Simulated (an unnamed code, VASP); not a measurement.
# MnAs: VASP beside the unnamed code, part 2 of 2

Aim: how closely do two programs agree when they are given the same cell, functional and k mesh? The cell is taken from a series of VASP runs on this material, whose earlier steps may have relaxed, scaled or displaced it; both programs get it as it stands.

VASP 6.6.1 and the unnamed code.

So far: The structure; the unnamed code: relaxation of cell and atoms, PBEsol.

## 3. VASP: relaxation of cell and atoms, PBEsol

Level of this step: PBEsol, spin-polarised from a ferromagnetic start; plane waves and PAW (As, Mn_pv) (VASP).

The same cell, functional, mesh and smearing now go to VASP, with its own data sets and cutoff.

Lines of VASP's logs that name or quote its potential files are left out.

INCAR

```
SYSTEM = MnAs
PREC = Accurate
ENCUT = 450
EDIFF = 1E-06
NELM = 100
ISMEAR = 0
SIGMA = 0.03
LREAL = .FALSE.
ALGO = Normal
GGA = PS
ISPIN = 2
MAGMOM = 0 0 4 4
LMAXMIX = 4
LORBIT = 11
LWAVE = .FALSE.
LCHARG = .FALSE.
KPAR = 4
IBRION = 2
NSW = 50
ISIF = 3
EDIFFG = -0.01
```

POSCAR

```
MnAs
1.0
    3.5855992892      0.0000000000      0.0000000000
   -1.7927996446      3.1052200722      0.0000000000
    0.0000000000      0.0000000000      5.3523322145
As Mn
2 2
Direct
    0.6666666667      0.3333333333      0.7500000000
    0.3333333333      0.6666666667      0.2500000000
    0.0000000000      0.0000000000      0.5000000000
    0.0000000000      0.0000000000      0.0000000000
```

KPOINTS

```
Automatic mesh
0
Gamma
6 6 4
0 0 0
```

Potentials, in the order of the species: As and Mn_pv (PBE family, release 64).

Command:

```
> mpirun -np 4 vasp_std
```

Numbers of over 12 decimals in the logs are rounded to 6 here.

The log of the run:

```text
[banner, memory and clock lines left out]
running    4 mpi-ranks, on    1 nodes
 distrk:  each k-point on    1 cores,    4 groups
 distr:  one band on    1 cores,    1 groups

 POSCAR found type information on POSCAR AsMn
 POSCAR found :  2 types and       4 ions
|                                                                             |
|               ----> ADVICE to this user running VASP <----                  |
|                                                                             |
|     You enforced a specific xc type in the INCAR file but a different       |
|     [... a line on the potential file left out ...]
|     I HOPE YOU KNOW WHAT YOU ARE DOING!                                     |
|                                                                             |

 LDA part: xc-table for (Slater+PW92), standard interpolation
 POSCAR, INCAR and KPOINTS ok, starting setup
 FFT: planning ... GRIDC
 FFT: planning ... GRID_SOFT
 FFT: planning ... GRID
 WAVECAR not read
 entering main loop
       N       E                     dE             d eps       ncg     rms          rms(c)
DAV:   1     0.329267328942E+03    0.32927E+03   -0.18639E+04  2312   0.139E+03
DAV:   2    -0.137538913579E+02   -0.34302E+03   -0.32882E+03  2218   0.403E+02
DAV:   3    -0.325832634182E+02   -0.18829E+02   -0.18371E+02  2494   0.103E+02
DAV:   4    -0.329489939367E+02   -0.36573E+00   -0.36464E+00  2402   0.138E+01
DAV:   5    -0.329538158600E+02   -0.48219E-02   -0.48212E-02  2432   0.180E+00    0.217E+01
DAV:   6    -0.331989182267E+02   -0.24510E+00   -0.32094E+01  2294   0.607E+01    0.184E+01
DAV:   7    -0.305675464656E+02    0.26314E+01   -0.13976E+01  2260   0.424E+01    0.603E+00
DAV:   8    -0.305319101581E+02    0.35636E-01   -0.90087E-01  2316   0.631E+00    0.266E+00
DAV:   9    -0.305144551137E+02    0.17455E-01   -0.10689E-01  2310   0.287E+00    0.105E+00
DAV:  10    -0.305145417058E+02   -0.86592E-04   -0.95338E-03  2326   0.726E-01    0.402E-01
DAV:  11    -0.305148001259E+02   -0.25842E-03   -0.16914E-03  2350   0.351E-01    0.126E-01
DAV:  12    -0.305148178013E+02   -0.17675E-04   -0.34063E-04  2506   0.153E-01    0.542E-02
DAV:  13    -0.305148142976E+02    0.35036E-05   -0.31142E-05  2296   0.387E-02    0.278E-02
DAV:  14    -0.305148170605E+02   -0.27628E-05   -0.15441E-05  2312   0.333E-02    0.692E-03
DAV:  15    -0.305148166675E+02    0.39301E-06   -0.98784E-07  1354   0.649E-03
   1 F= -.30514817E+02 E0= -.30514692E+02  d E =-.305148E+02  mag=     5.1240
 curvature:   0.00 expect dE= 0.000E+00 dE for cont linesearch  0.000E+00
 trial: gam= 0.00000 g(F)=  0.307E-49 g(S)=  0.207E-03 ort = 0.000E+00 (trialstep = 0.100E+01)
 search vector abs. value=  0.207E-03
 bond charge predicted
       N       E                     dE             d eps       ncg     rms          rms(c)
DAV:   1    -0.305200213082E+02   -0.52042E-02   -0.64068E-02  2262   0.302E+00    0.692E-01
DAV:   2    -0.305200720810E+02   -0.50773E-04   -0.53390E-02  2282   0.268E+00    0.792E-01
DAV:   3    -0.305149763365E+02    0.50957E-02   -0.13197E-02  2282   0.137E+00    0.113E-01
DAV:   4    -0.305148991789E+02    0.77158E-04   -0.59678E-04  2250   0.117E-01    0.720E-02
DAV:   5    -0.305148438861E+02    0.55293E-04   -0.18165E-04  2396   0.129E-01    0.173E-02
DAV:   6    -0.305148434993E+02    0.38680E-06   -0.65444E-06  2228   0.223E-02
   2 F= -.30514843E+02 E0= -.30514700E+02  d E =-.268318E-04  mag=     5.1216
 trial-energy change:   -0.000027  1 .order   -0.000012   -0.000207    0.000184
 step:   0.5863(harm=  0.5296)  dis= 0.00000  next Energy=   -30.514880 (dE=-0.638E-04)
 bond charge predicted
       N       E                     dE             d eps       ncg     rms          rms(c)
DAV:   1    -0.305157714395E+02   -0.92755E-03   -0.10866E-02  2258   0.125E+00    0.289E-01
DAV:   2    -0.305158022064E+02   -0.30767E-04   -0.94532E-03  2280   0.113E+00    0.330E-01
DAV:   3    -0.305148980709E+02    0.90414E-03   -0.22769E-03  2278   0.568E-01    0.441E-02
DAV:   4    -0.305148864925E+02    0.11578E-04   -0.10718E-04  2260   0.546E-02    0.302E-02
DAV:   5    -0.305148780673E+02    0.84252E-05   -0.35436E-05  2396   0.539E-02    0.696E-03
DAV:   6    -0.305148779170E+02    0.15033E-06   -0.10153E-06  1228   0.768E-03
   3 F= -.30514878E+02 E0= -.30514745E+02  d E =-.612495E-04  mag=     5.1228
 curvature:  -0.26 expect dE=-0.168E-05 dE for cont linesearch -0.793E-08
 trial: gam= 0.04314 g(F)=  0.517E-49 g(S)=  0.643E-05 ort =-0.251E-05 (trialstep = 0.917E+00)
 search vector abs. value=  0.660E-05
 reached required accuracy - stopping structural energy minimisation
```

Hardware: 4 MPI ranks of Intel Xeon 6975P-C (Granite Rapids), shared host.

From OUTCAR (step 3):

```text
ion  position               nearest neighbor table
   1  0.667  0.333  0.750-   3 2.46   4 2.46   3 2.46   4 2.46   3 2.46   4 2.46
   2  0.333  0.667  0.250-   3 2.46   4 2.46   3 2.46   4 2.46   3 2.46   4 2.46
   3  0.000  0.000  0.500-   1 2.46   2 2.46   2 2.46   1 2.46   1 2.46   2 2.46   4 2.68   4 2.68

  LATTYP: Found a hexagonal cell.
 ALAT       =     3.5855992892
 C/A-ratio  =     1.4927301639

 Subroutine GETGRP returns: Found 24 space group operations
 (whereof 12 operations were pure point group operations)

The static configuration has the point symmetry D_3d.
 The point group associated with its full space group is D_6h.

 Found     21 irreducible k-points:

   k-points           NKPTS =     21   k-points in BZ     NKDIM =     21   number of bands    NBANDS=     26

   dimension x,y,z NGX =    28 NGY =   28 NGZ =   40
   dimension x,y,z NGXF=    56 NGYF=   56 NGZF=   80

   ENCUT  =  450.0 eV  33.07 Ry    5.75 a.u.   6.20  6.20  9.26*2*pi/ulx,y,z

   NELECT =      36.0000    total number of electrons

 k-points in reciprocal lattice and weights: Automatic mesh
   0.00000000  0.00000000  0.00000000       0.007
   0.16666667  0.00000000  0.00000000       0.042
   0.33333333  0.00000000  0.00000000       0.042
   0.50000000 -0.00000000  0.00000000       0.021
   0.16666667  0.16666667  0.00000000       0.042
   0.33333333  0.16666667  0.00000000       0.083
   0.33333333  0.33333333  0.00000000       0.014
   0.00000000  0.00000000  0.25000000       0.014
   0.16666667  0.00000000  0.25000000       0.083
[...]
0.33333333  0.16666667  0.50000000       0.083
   0.33333333  0.33333333  0.50000000       0.014

 average (electrostatic) potential at core
       1 -46.6277       2 -46.6277       3 -66.5529       4 -66.5529

 E-fermi :   8.0018

 spin component 1
 k-point     1 :       0.0000    0.0000    0.0000
  band No.  band energies     occupation
    ...
     14       5.1749      1.00000
     15       5.5339      1.00000
     16       5.5339      1.00000
     17       6.6782      1.00000
     18       6.6782      1.00000
     19       8.4280      0.00000
     20       8.7686      0.00000
     21       8.7686      0.00000
     22      10.1373      0.00000
     23      11.6687      0.00000
    ...

 k-point     2 :       0.1667    0.0000    0.0000
  band No.  band energies     occupation
    ...
     15       5.1469      1.00000
     16       5.6855      1.00000
     17       6.5583      1.00000
     18       6.6663      1.00000
     19       7.3950      1.00000
     20       8.2358      0.00000
     21       8.3100      0.00000
     22       9.9952      0.00000
     23      10.5596      0.00000
     24      11.6122      0.00000
    ...

 k-point     3 :       0.3333    0.0000    0.0000
  band No.  band energies     occupation
    ...
     17       6.4082      1.00000
     18       6.4746      1.00000
     19       6.6443      1.00000
     20       7.0100      1.00000
     21       7.7229      1.00000
     22       8.6490      0.00000
     23      10.3614      0.00000
     24      11.9158      0.00000
     25      13.1900      0.00000
     26      14.4173      0.00000

 k-point     4 :       0.5000   -0.0000    0.0000
  band No.  band energies     occupation
    ...
     17       6.2043      1.00000
     18       6.2080      1.00000
     19       6.3405      1.00000
     20       6.6361      1.00000
     21       6.8672      1.00000
     22       8.2558      0.00000
     23       9.9281      0.00000
     24      12.0994      0.00000
     25      13.3533      0.00000
     26      13.3823      0.00000

 k-point     5 :       0.1667    0.1667    0.0000
  band No.  band energies     occupation
    ...
     16       5.9788      1.00000
     17       6.4587      1.00000
     18       6.4879      1.00000
     19       6.6298      1.00000
     20       7.2943      1.00000
     21       8.0391      0.03952
     22       9.9783      0.00000
     23      10.1951      0.00000
     24      10.5188      0.00000
     25      13.9781      0.00000
    ...

 k-point     6 :       0.3333    0.1667    0.0000
  band No.  band energies     occupation
    ...
     17       6.3904      1.00000
     18       6.4489      1.00000
     19       6.4829      1.00000
     20       6.5878      1.00000
     21       7.2781      1.00000
     22       8.8074      0.00000
     23       9.5791      0.00000
     24      10.1532      0.00000
     25      12.6901      0.00000
     26      14.7623      0.00000

  Total        0.0137205      0.0137205     -0.0125124      0.0000000     -0.0000000      0.0000000
  in kB        0.3694413      0.3694413     -0.3369137      0.0000000     -0.0000000      0.0000000
  external PRESSURE =       0.1339896 kB  Pullay stress =       0.0000000 kB

  energy-cutoff  :      450.00
  volume of cell :       59.50
      direct lattice vectors                 reciprocal lattice vectors
     3.584193030  0.000000000  0.000000000     0.279002830  0.161082359 -0.000000000
    -1.792096515  3.104002216 -0.000000000     0.000000000  0.322164718 -0.000000000
     0.000000000  0.000000000  5.348357876    -0.000000000  0.000000000  0.186973277

 POSITION                                       TOTAL-FORCE (eV/Angst)
 -----------------------------------------------------------------------------------
      1.79210      1.03467      4.01127        -0.000000     -0.000000      0.000000
     -0.00000      2.06933      1.33709         0.000000      0.000000      0.000000
     -1.79210      3.10400      2.67418         0.000000      0.000000      0.000000
      0.00000      0.00000      5.34836        -0.000000      0.000000      0.000000
 -----------------------------------------------------------------------------------
    total drift:                               -0.000000      0.000000      0.000000

  FREE ENERGIE OF THE ION-ELECTRON SYSTEM (eV)
  ---------------------------------------------------
  free  energy   TOTEN  =       -30.5148779170 eV

  energy  without entropy=      -30.5146121347  energy(sigma->0) =      -30.51474503

 reached required accuracy - stopping structural energy minimisation

 total charge
# of ion       s       p       d       tot
------------------------------------------
    1        1.212   1.561   0.077   2.850
    2        1.212   1.561   0.077   2.850
    3        0.312   6.306   5.181  11.800
    4        0.312   6.306   5.181  11.800
--------------------------------------------------
tot          3.049  15.735  10.515  29.299

 magnetization (x)
# of ion       s       p       d       tot
------------------------------------------
    1       -0.002  -0.094   0.008  -0.088
    2       -0.002  -0.094   0.008  -0.088
    3        0.028   0.026   2.538   2.592
    4        0.028   0.026   2.538   2.592
--------------------------------------------------
tot          0.052  -0.136   5.091   5.007

[... 6 further parts left out ...]
```

CONTCAR:

```
MnAs
   1.00000000000000
     3.5841930299322042    0.0000000000000000    0.0000000000000000
    -1.7920965149661021    3.1040022159498264   -0.0000000000000000
     0.0000000000000000    0.0000000000000000    5.3483578757911543
  As              Mn
     2     2
Direct
     0.6666666667000030    0.3333333332999970    0.7500000000000000
     0.3333333332999970    0.6666666667000030    0.2500000000000000
     0.0000000000000000    1.0000000000000000    0.5000000000000000
     0.0000000000000000    0.0000000000000000    1.0000000000000000
```

The magnetic state follows from one typed start and may not be the lowest. The k-mesh is coarse for a metal. The run keeps the 24 symmetry operations of its start, so it cannot find a distortion of lower symmetry.

## 4. Comparison

Known differences besides the potentials themselves: both relaxations stop at a tolerance, which leaves soft axes loose, and VASP keeps its plane-wave basis; the data sets hold 60 valence electrons in the unnamed code (default PAW (the set named soft_2) files) and 36 in VASP; the cutoff is 420 eV in the unnamed code and 450 eV in VASP; the unnamed code makes its cores anew for this functional, VASP keeps those of its PBE data sets; VASP leaves aspherical gradient terms in its spheres out (LASPH is not set), the unnamed code keeps them; the unnamed code adds a Pulay correction to the stress that steers its cell, VASP none; site moments are counted in spheres of each program's own size. Total energies have different zeros and are not compared.

The two programs side by side:

```tsv
quantity	unnamed code	VASP	difference
volume (Å³)	59.48	59.50	-0.03 %
edge a after relaxation, in the typed setting (Å)	3.585	3.584	+0.01 %
edge c after relaxation, in the typed setting (Å)	5.345	5.348	-0.06 %
total moment (μB)	5.12	5.12	0.00
moment on Mn3 (μB)	2.52	2.59	-0.08
moment on Mn4 (μB)	2.52	2.59	-0.08
moment on As1 (μB)	-0.07	-0.09	+0.01
moment on As2 (μB)	-0.07	-0.09	+0.01
```

The walks stopped with 0.00 GPa left in the unnamed code and 0.01 GPa in VASP; each walk ends within a tolerance, so the volume difference is uncertain by about these residues over the bulk modulus, most in soft cells.

## 5. Summary of results

| Item | Value |
| --- | --- |
| difference in edge c after relaxation, in the typed setting (relaxation of cell and atoms, PBEsol) | -0.064 % |

The difference in edge c after relaxation, in the typed setting is -0.064 % (relaxation of cell and atoms, PBEsol), within the 1.2 % picked in this series as the mark of a large difference, as far as the stopping tolerances let one tell. How closely two codes agree says nothing of how well the functional describes the real material.

[Lines on the potential files, build, host, timing and source positions are cut from VASP's logs without a mark.]

[Logs are printed without paths, hosts, clocks, repeated set-up lines and the standing remarks that a program may print on its own settings, such as how far it seeks lower states.]

[Hosts, paths, dates, database ids (printed as entryN), source tags and the programs' standing remarks are cut or masked in the printed files.]
